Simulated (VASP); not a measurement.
## TiSb2: single point with PBEsol

TiSb2:

```
Ti Sb
1.0
    -3.41653    3.41653    2.98459
     3.41653   -3.41653    2.98459
     3.41653    3.41653   -2.98459
Ti Sb
2 4
Direct
  0.25000 0.25000 0.00000
  0.75000 0.75000 0.00000
  0.65156 0.15156 0.80312
  0.15156 0.34844 0.50000
  0.34844 0.84844 0.19688
  0.84844 0.65156 0.50000
```

* Program: VASP 6.6.1
* Task: single point
* Functional: PBEsol
* Potentials or basis: VASP PAW PBE potentials, release 64 (Ti_sv, Sb)
* Cutoff: 520 eV
* k mesh: 6 × 6 × 6
* Occupations: fermi-dirac, width 0.1 eV
* Spin: no spin polarisation
* Dipole correction: no
* Further INCAR settings: ALGO = Normal; EDIFF = 1e-07; NBANDS = 31

```
Pressure               : -7.8 GPa
Largest force          : 0.109 eV/Å
Band gap on the k mesh : zero (band 22 reaches 9.09 eV, above the bottom of band 23 at 8.49 eV)
```

Forces in eV/Å, atoms in the order of the input:
```
Ti   0.000  0.000  0.000
Ti   0.000  0.000  0.000
Sb   0.077  0.077  0.000
Sb  -0.077  0.077  0.000
Sb  -0.077 -0.077  0.000
Sb   0.077 -0.077  0.000
```

Stress tensor (GPa, compression positive):
```
-7.70  0.00  0.00
 0.00 -7.70  0.00
 0.00  0.00 -8.08
```

Levels at points of the mesh, in eV from the Fermi level:
| k point | band 20 | band 21 | band 22 | band 23 | band 24 | band 25 |
| --- | --- | --- | --- | --- | --- | --- |
| (0.00, 0.00, 0.00) | -2.35 | -1.42 | -0.72 | 0.39 | 0.78 | 1.26 |
| (0.50, 0.00, 0.00) | -1.10 | -0.53 | -0.53 | 0.48 | 0.48 | 0.92 |
| (0.50, 0.50, 0.00) | -1.85 | -0.56 | -0.52 | 0.21 | 0.68 | 0.92 |
| (0.50, 0.50, 0.50) | -0.39 | -0.36 | 0.56 | 0.56 | 0.64 | 0.74 |

Run time: 2.5 min on 1 thread of Oxide Virtual Turin-like Processor, on a shared host, peak memory 0.28 GiB.

Caveat: the PAW data sets were made with another functional, which shifts forces and pressure a little; spin-orbit coupling is left out, which moves the levels of the heavy elements.
